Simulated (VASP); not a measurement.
Mg₃Sb₂ (a-la2o3): the lattice constant a from VASP (plane waves, PAW) at several levels of theory. Static lattice. The measured value holds thermal and zero-point effects that the static calculation lacks.

```json
[
 {"level": "LDA", "lattice constant a (Å)": "4.501", "error against measurement": "-1.3 %"},
 {"level": "PBE", "lattice constant a (Å)": "4.597", "error against measurement": "+0.8 %"},
 {"level": "PBEsol", "lattice constant a (Å)": "4.554", "error against measurement": "-0.2 %"},
 {"level": "SCAN", "lattice constant a (Å)": "4.560", "error against measurement": "-0.0 %"},
 {"level": "r2SCAN", "lattice constant a (Å)": "4.568", "error against measurement": "+0.1 %"}
]
```

Measured: 4.562 Å at 299 K (as given by arXiv:1807.00599).

The cell of the LDA run:

```xyz
5
Lattice="2.2503 -3.8977 0.0000 2.2503 3.8977 0.0000 0.0000 0.0000 7.1087" Properties=species:S:1:pos:R:3 pbc="T T T"
Mg     0.0000     0.0000     0.0000
Mg     2.2503     1.2992     4.4970
Mg     2.2503    -1.2992     2.6117
Sb     2.2503     1.2992     1.5937
Sb     2.2503    -1.2992     5.5150
```

Only levels that ran to the end are used. Left out are those held back, those with too coarse a band path, GW runs whose mesh misses a band edge, hybrids' fits of cells that aren't cubic and levels without matching references; a question may draw on a part of the rest.

The compound is Mg3Sb2 in the a-la2o3 structure.
